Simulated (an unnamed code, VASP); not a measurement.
# GaP: VASP beside the unnamed code

One calculation is typed for both programs; each brings its own data sets. How far apart do they land? The cell is taken from a series of runs on this material, whose earlier steps may have relaxed, scaled, displaced or heated it; both programs get it as it stands.

Calculated with the unnamed code; plane waves, with VASP 6.6.1 beside it; LDA.

**1. Set-up**

It takes space group F-43m (No. 216, cubic). The conventional cell has a = 5.391 Å, b = 5.391 Å, c = 5.391 Å, α = 90.00°, β = 90.00°, γ = 90.00°. Ga has 4 P at 2.33 Å nearest. P has 4 Ga at 2.33 Å nearest. Farther neighbours are not listed.

**2. The unnamed code: zone-centre phonons, LDA**

Unnamed-code runs on norm-conserving files, of PseudoDojo where its log says so.

Second derivatives magnify differences that forces hide, and they need a tight electronic threshold.

input.yaml

```yaml
crystal:
  lattice:
    - [-2.6956582811, 0.0, 2.6956582811]
    - [0.0, 2.6956582811, 2.6956582811]
    - [-2.6956582811, 2.6956582811, 0.0]
  atoms:
    - { symbol: Ga, position: [0.0, 0.0, 0.0] }
    - { symbol: P, position: [0.25, 0.25, 0.25] }
kpoints:
  mp_grid: { grid: [8, 8, 8] }
hamiltonian:
  xc: lda
  pseudopotentials: { kind: nc, accuracy: standard }
scf:
  occupations: { method: fixed }
output:
  eigenvalues: true
phonons:
  method: dfpt
  dielectric: true
  rigid_motions: translations
  qmesh: [4, 4, 4]
  temperatures: { t_max: 1000, t_step: 50 }
  qpath:
    path:
      - [[0.0, 0.0, 0.0], [0.0, 0.5, 0.5], [0.0, 0.625, 0.375]]
      - [[-0.375, 0.375, 0.0], [0.0, 0.0, 0.0], [0.0, 0.5, 0.0], [-0.25, 0.5, 0.25], [0.0, 0.5, 0.5]]
    npoints: 12
```

Started as:

```sh
> dft run input.yaml --threads 4 --pin off --max-ram 8192MiB --backend cpu --events-out ev --progress --plain --runs-dir out
```

Output:

```text
Warning: phonons: the dynamical matrix that this run interpolates holds no multipole term above the dipole-dipole one, and a site of this crystal is no centre of inversion, so its interpolated transverse optical and acoustic branches and sound speeds can stay off near Gamma, and the density of states and the thermodynamics with them. What a run solves at a wave vector of phonons.qpoints, Gamma apart, where the deck admits one, is free of this, and under fd what a larger phonons.supercell samples
Engine: dft, aarch64-unknown-linux-gnu
Pseudopotentials: kind: nc
Pseudopotential: Ga, nc, valence charge 13, recommended cutoff 1088.45545 eV (normal), Ga.nc.paw (PseudoDojo's, or run here from an input of PseudoDojo's; its table is named by hamiltonian.pseudopotentials.accuracy)
Pseudopotential: P, nc, valence charge 5, recommended cutoff 653.07327 eV (normal), P.nc.paw (PseudoDojo's, or run here from an input of PseudoDojo's; its table is named by hamiltonian.pseudopotentials.accuracy)
Functional definition: SPW92
  exchange = slater_x
  correlation = pw_c
Crystal: 2 atoms, lattice volume = 39.176 Å³
Basis set: ecut = 1088.45545 eV, 3143 PW (Γ), exchange–correlation on 90×90×90 points (8 copies of the dense FFT grid, shifted against one another)
Bands: 13, of which v1, the nominal top of the filled ones, is band 9 counted from 1 (8 counted from 0)
Symmetry: 24 space group operations
k-points: 95 of 512 (irreducible under 4 space group operations, time reversal used)
Non-local potential: Ga, projectors of the file, l = 0: 2, l = 1: 2, l = 2: 2
Non-local potential: P, projectors of the file, l = 0: 2, l = 1: 2, l = 2: 2
Initial density: superposition of atomic densities (chi_scale 0.1, normalization cell, long waves kept (reshape's long-wave potential 0.00 eV rms))
Initial wavefunctions: pseudopotential atomic-orbital guess
Functional: x = slater, c = lda
SCF iter   1: F=—  HF=-2268.248616 eV  |F-HF|=—  |Δ(HF+E_count)|=         —  Δρ=3.97e-2  dr2=6.41e-1  ethr=3.10e-3  ⟨swp⟩=5.1  Hψ=6539  notcnv=0  defer=166
preconditioner: auto → none  [insulator: Δε(μ)=1.876 eV  Ē_g=15.514 eV  n_scr=14 (ndim 8)  ℏωp=25.2 eV  f_vac=0.000  ε∞_Penn≈3.6]
SCF iter   2: F=—  HF=-2268.069416 eV  |F-HF|=—  |Δ(HF+E_count)|=   1.79e-1  Δρ=1.72e-2  dr2=7.96e-2  ethr=3.10e-3  ⟨swp⟩=2.3  Hψ=2270  notcnv=0  defer=178
SCF iter   3: F=—  HF=-2268.051877 eV  |F-HF|=—  |Δ(HF+E_count)|=   1.75e-2  Δρ=4.77e-3  dr2=7.21e-3  ethr=4.42e-4  ⟨swp⟩=2.8  Hψ=1760  notcnv=0  defer=176
SCF iter   4: F=—  HF=-2268.050073 eV  |F-HF|=—  |Δ(HF+E_count)|=   1.80e-3  Δρ=8.00e-4  dr2=9.24e-5  ethr=4.01e-5  ⟨swp⟩=2.3  Hψ=1742  notcnv=0  defer=180
SCF iter   5: F=—  HF=-2268.050084 eV  |F-HF|=—  |Δ(HF+E_count)|=   1.13e-5  Δρ=1.24e-4  dr2=1.78e-6  ethr=5.14e-7  ⟨swp⟩=2.7  Hψ=2180  notcnv=0  defer=180
SCF iter   6: F=—  HF=-2268.050133 eV  |F-HF|=—  |Δ(HF+E_count)|=   4.91e-5  Δρ=5.09e-5  dr2=4.35e-7  ethr=9.87e-9  ⟨swp⟩=2.3  Hψ=1970  notcnv=0  defer=48
SCF iter   7: F=—  HF=-2268.050133 eV  |F-HF|=—  |Δ(HF+E_count)|=   2.00e-7  Δρ=4.59e-6  dr2=3.82e-9  ethr=2.42e-9  ⟨swp⟩=2.3  Hψ=1917  notcnv=0  defer=49
SCF iter   8: F=—  HF=-2268.050133 eV  |F-HF|=—  |Δ(HF+E_count)|=   2.63e-9  Δρ=9.08e-7  dr2=2.37e-10  ethr=2.12e-11  ⟨swp⟩=2.0  Hψ=1976  notcnv=0  defer=48
SCF iter   9: F=-2268.050133 eV  HF=-2268.050133 eV  |F-HF|=4.55e-13  |Δ(HF+E_count)|=  1.05e-10  Δρ=3.96e-8  dr2=3.40e-13  ethr=1.00e-12  ⟨swp⟩=9.1  Hψ=8972  notcnv=0
SCF 1 converged in 9 iterations: F = -2268.050133 eV  dr2 = 3.40e-13
DFPT response loops at Γ: preconditioner auto → none (the input reference at scf.mixing.eps_inf says where Resta's filter doesn't serve); β = 0.50; Broyden in place of MSR1
── the response to a field inside a basis, on 10×10×10 k-points: an SCF that follows is theirs, and a resumed run solves both again ──
Bands: 10, of which v1, the nominal top of the filled ones, is band 9 counted from 1 (8 counted from 0)
k-points: 110
Initial density: handed on by an earlier stage of this run
Initial wavefunctions: pseudopotential atomic-orbital guess (no wavefunctions were taken with the density)
Eigensolver: Dense (110 Hₖ)
SCF iter   1: F=—  HF=-2268.049844 eV  |F-HF|=—  |Δ(HF+E_count)|=         —  Δρ=1.29e-4  dr2=5.67e-6  ethr=1.00e-1
preconditioner: auto → none  [insulator: Δε(μ)=1.519 eV  Ē_g=13.272 eV  n_scr=14 (ndim 8)  ℏωp=25.2 eV  f_vac=0.003  ε∞_Penn≈4.6]
SCF iter   2: F=—  HF=-2268.049842 eV  |F-HF|=—  |Δ(HF+E_count)|=   1.52e-6  Δρ=5.43e-5  dr2=3.52e-7  ethr=3.15e-8
SCF iter   3: F=-2268.049842 eV  HF=-2268.049842 eV  |F-HF|=5.74e-9  |Δ(HF+E_count)|=   6.79e-9  Δρ=2.22e-5  dr2=5.19e-8  ethr=1.95e-9
SCF 1 converged in 3 iterations: F = -2268.049842 eV  dr2 = 5.19e-8
DFPT response loops at Γ: mixed as the last ones told, above
WARN: field response: ε∞ stands inside a basis, on 10×10×10 points; the force constants stand on the 8×8×8 k-mesh, whose period is 10.77 times the interband length at k = (0.0000, 0.0000, 0.0000), direct gap 1.875 eV, under 14: take them and everything formed from them as unconverged, and compare with a denser kpoints.mp_grid
NSCF: frozen V_eff on 29 k-points
NSCF: frozen V_eff on 576 k-points
DFPT response loops at q = (0, 0, 0.25) (fractional): mixed as the last ones told, above
NSCF: frozen V_eff on 300 k-points
[...]
SCF converged after 9 iterations
Free energy (F): -2268.050133 eV
Harris-Foulkes:  -2268.050133 eV  (|F-HF|=4.55e-13)
Internal energy: -2268.050133 eV  (E = F + TS)
E sigma→0 (E₀):  -2268.050133 eV
Fermi energy:    7.796104 eV
--- Per-component energies (eV) ---
  E_band       = -48.772533
  E_kinetic    = 1770.966442
  E_local      = -1793.080616  (includes V_loc(G=0)·N_el)
  E_nonlocal   = -1005.203103
  E_hartree    = 702.696491
  E_xc         = -616.374780
  E_vxc        = -426.848257  (∫ρ·V_xc dr)
  E_ewald      = -1327.054567
  E_smearing   = -0.000000  (= −TS)
  E_closure    = 0.000000  (closes the sum)
  Σ components = -2268.050133   (vs F -2268.050133, Δ=0.00e0)
--- Band table (eV; the first three rows and the last of 95) ---
  k-point 0: bands = [... 5 lower, -4.9734, 7.7961, 7.7961, 7.7961, 9.6716, 11.5843, 11.5843, 11.5843]
  k-point 1: bands = [... 5 lower, -4.7622, 6.1141, 7.5502, 7.5502, 10.2529, 11.9512, 11.9512, 12.2164]
  k-point 2: bands = [... 5 lower, -4.1621, 3.7873, 7.0938, 7.0938, 9.9003, 12.4705, 12.4705, 14.1461]
  k-point 94: bands = [... 5 lower, -1.8202, 0.7914, 4.9753, 4.9753, 9.2383, 9.4510, 18.4717, 18.4717]
--- Phonons (Γ-DFPT): 2 representative perturbations + reference, on 95 of 512 k-points (Σ response iterations 6) ---
  k mesh reduced under 4 symmetry operations, with k and −k counted as one. Each operation leaves every solved perturbation unchanged. A smaller set is not considered because the run solves the response to a homogeneous field
  ASR residual: 4.549e-5 → 0.000e0 eV/Å²; symmetrization residual: 3.156e-6 eV/Å²
  ASR residual per site (eV/Å²): 4.55e-5 8.24e-6
  Γ frequencies (cm⁻¹): 0.00 0.00 0.00 364.29 364.29 364.29
  ε∞ (high-frequency dielectric tensor):
       10.691327     0.000000     0.000000
        0.000000    10.691327     0.000000
        0.000000     0.000000    10.691327
  ε⁰ (static dielectric tensor: ions relaxed, cell fixed):
       12.547072     0.000000     0.000000
        0.000000    12.547072     0.000000
        0.000000     0.000000    12.547072
  ε⁰ − ε∞ (ionic part):
        1.855745    -0.000000    -0.000000
       -0.000000     1.855745     0.000000
       -0.000000     0.000000     1.855745
  softest optical mode at Γ: 364.29 cm⁻¹; the repairs (sum rule, projections) moved no ω² at Γ by more than (0.59 cm⁻¹)²
  Born effective charges Z* (e; rows j = field, columns β = displacement):
    site 0:
         2.05064   -0.00000   -0.00000
        -0.00000    2.05064    0.00000
         0.00000   -0.00000    2.05064
    site 1:
        -2.05064    0.00000    0.00000
         0.00000   -2.05064   -0.00000
        -0.00000    0.00000   -2.05064
  Z* charge neutrality: 1.235e-3 e pre-enforcement
  solved inside a basis spanned on kpoints, on 10×10×10 k-points transformed towards the longest dipole: ε∞ is read to err by 3.0e-2, Z* by 1.5e-2 e (field_mesh: kpoints solves on kpoints); Z* is corrected for what the basis lacks
  optical modes at Γ without the LO–TO term, one row a degenerate level:
      ω (cm⁻¹)  modes    IR ((D/Å)²/amu)
        364.29      3            13.5709
  optical modes at Γ + LO–TO along q̂ = [1.0000, 0.0000, 0.0000]:
      ω (cm⁻¹)  modes    IR ((D/Å)²/amu)
        364.29      2             9.0473
        394.65      1             4.5236
  optical modes at Γ + LO–TO along q̂ = [0.0000, 1.0000, 0.0000]:
      ω (cm⁻¹)  modes    IR ((D/Å)²/amu)
        364.29      2             9.0473
        394.65      1             4.5236
  optical modes at Γ + LO–TO along q̂ = [0.0000, 0.0000, 1.0000]:
      ω (cm⁻¹)  modes    IR ((D/Å)²/amu)
        364.29      2             9.0473
        394.65      1             4.5236
--- Phonons (arbitrary-q DFPT): 8 irreducible q on the 4×4×4 mesh ---
  q = [0.0000, 0.0000, 0.0000] (star 1, of the zone-centre solve; hermiticity 6.03e-7, symmetrization 2.21e-15): -0.00 0.00 0.00 364.29 364.29 364.29
  q = [0.0000, 0.0000, 0.2500] (star 8, 2 solved perturbations on 288 of 512 k-point pairs; hermiticity 1.72e-6, symmetrization 1.22e-12): 66.55 66.55 160.99 361.65 361.65 384.68
  q = [0.0000, 0.0000, -0.5000] (star 4, 2 solved perturbations on 150 of 512 k-point pairs; hermiticity 1.30e-6, symmetrization 1.15e-12): 79.30 79.30 232.63 361.93 361.93 369.61
  q = [0.0000, 0.2500, 0.2500] (star 6, 4 solved perturbations in 528 linear systems a pass and spin channel, the states on 164 of 512 k-point pairs; hermiticity 2.25e-6, symmetrization 2.83e-13): 89.17 89.17 166.16 359.48 359.48 386.52
  q = [0.0000, 0.2500, -0.5000] (star 24, 4 solved perturbations in 1600 linear systems a pass and spin channel, the states on 512 of 512 k-point pairs; hermiticity 1.46e-6, symmetrization 1.27e-12): 98.76 130.69 212.83 344.02 359.46 387.70
  q = [0.0000, 0.2500, -0.2500] (star 12, 4 solved perturbations in 904 linear systems a pass and spin channel, the states on 288 of 512 k-point pairs; hermiticity 1.07e-6, symmetrization 2.73e-13): 94.39 130.25 192.05 345.41 357.93 390.92
  q = [0.0000, -0.5000, -0.5000] (star 3, 4 solved perturbations in 308 linear systems a pass and spin channel, the states on 95 of 512 k-point pairs; hermiticity 5.55e-7, symmetrization 6.80e-13): 101.96 101.96 250.49 360.90 360.90 366.41
  q = [0.2500, -0.5000, -0.2500] (star 6, 4 solved perturbations in 502 linear systems a pass and spin channel, the states on 164 of 512 k-point pairs; hermiticity 2.38e-7, symmetrization 5.21e-13): 123.67 142.97 215.84 327.83 363.00 392.31
  sum rule: each row above includes the acoustic sum rule's correction from the zone centre's row sums; it moved no ω² by more than (0.42 cm⁻¹)²
  mesh force constants: q→R imaginary residual 1.81e-18; ASR residual 4.549e-5 → 0.000e0 eV/Å²; symmetrization residual 8.882e-15 eV/Å²
  interpolated dispersion: 75 rows × 6 modes
  density of states and harmonic sums: on the 20×20×20 q-mesh, interpolated from the force constants of a 4×4×4 supercell (with the dipole–dipole term)
  largest difference from the sums on the solved wave vectors: F 9.90e-3 eV, S 1.39e-5 and C_V 4.00e-6 eV/K
  zero-point energy: 0.093075 eV/cell   skipped modes (ω ≤ 0): 3   left out of the sums: 6.25e-5 of the cell's modes: C_V's classical limit lies that fraction below 3 k_B per atom; for a crystal, a wire or a layer, F and S can be off by more, and a phonons.interpolated_qmesh denser along its periods is the remedy for the sampling
```

The job ended after 4.2 min (4 threads of Arm Neoverse V1, shared host; peak memory 2.2 GiB).

The column dr2 measures how far the density is from self-consistency, as an energy; F and HF (Harris–Foulkes) agree once it is small.

(Part 1 of 2 ends here.)

[Lines on the potential files, build, host, timing and source positions are cut from VASP's logs without a mark.]

[Logs are printed without paths, hosts, clocks, repeated set-up lines and the standing remarks that a program may print on its own settings, such as how far it seeks lower states.]

[Hosts, paths, dates, database ids (printed as entryN), source tags and the programs' standing remarks are cut or masked in the printed files.]

[VASP runs that did not converge can be left out without a line of their own.]
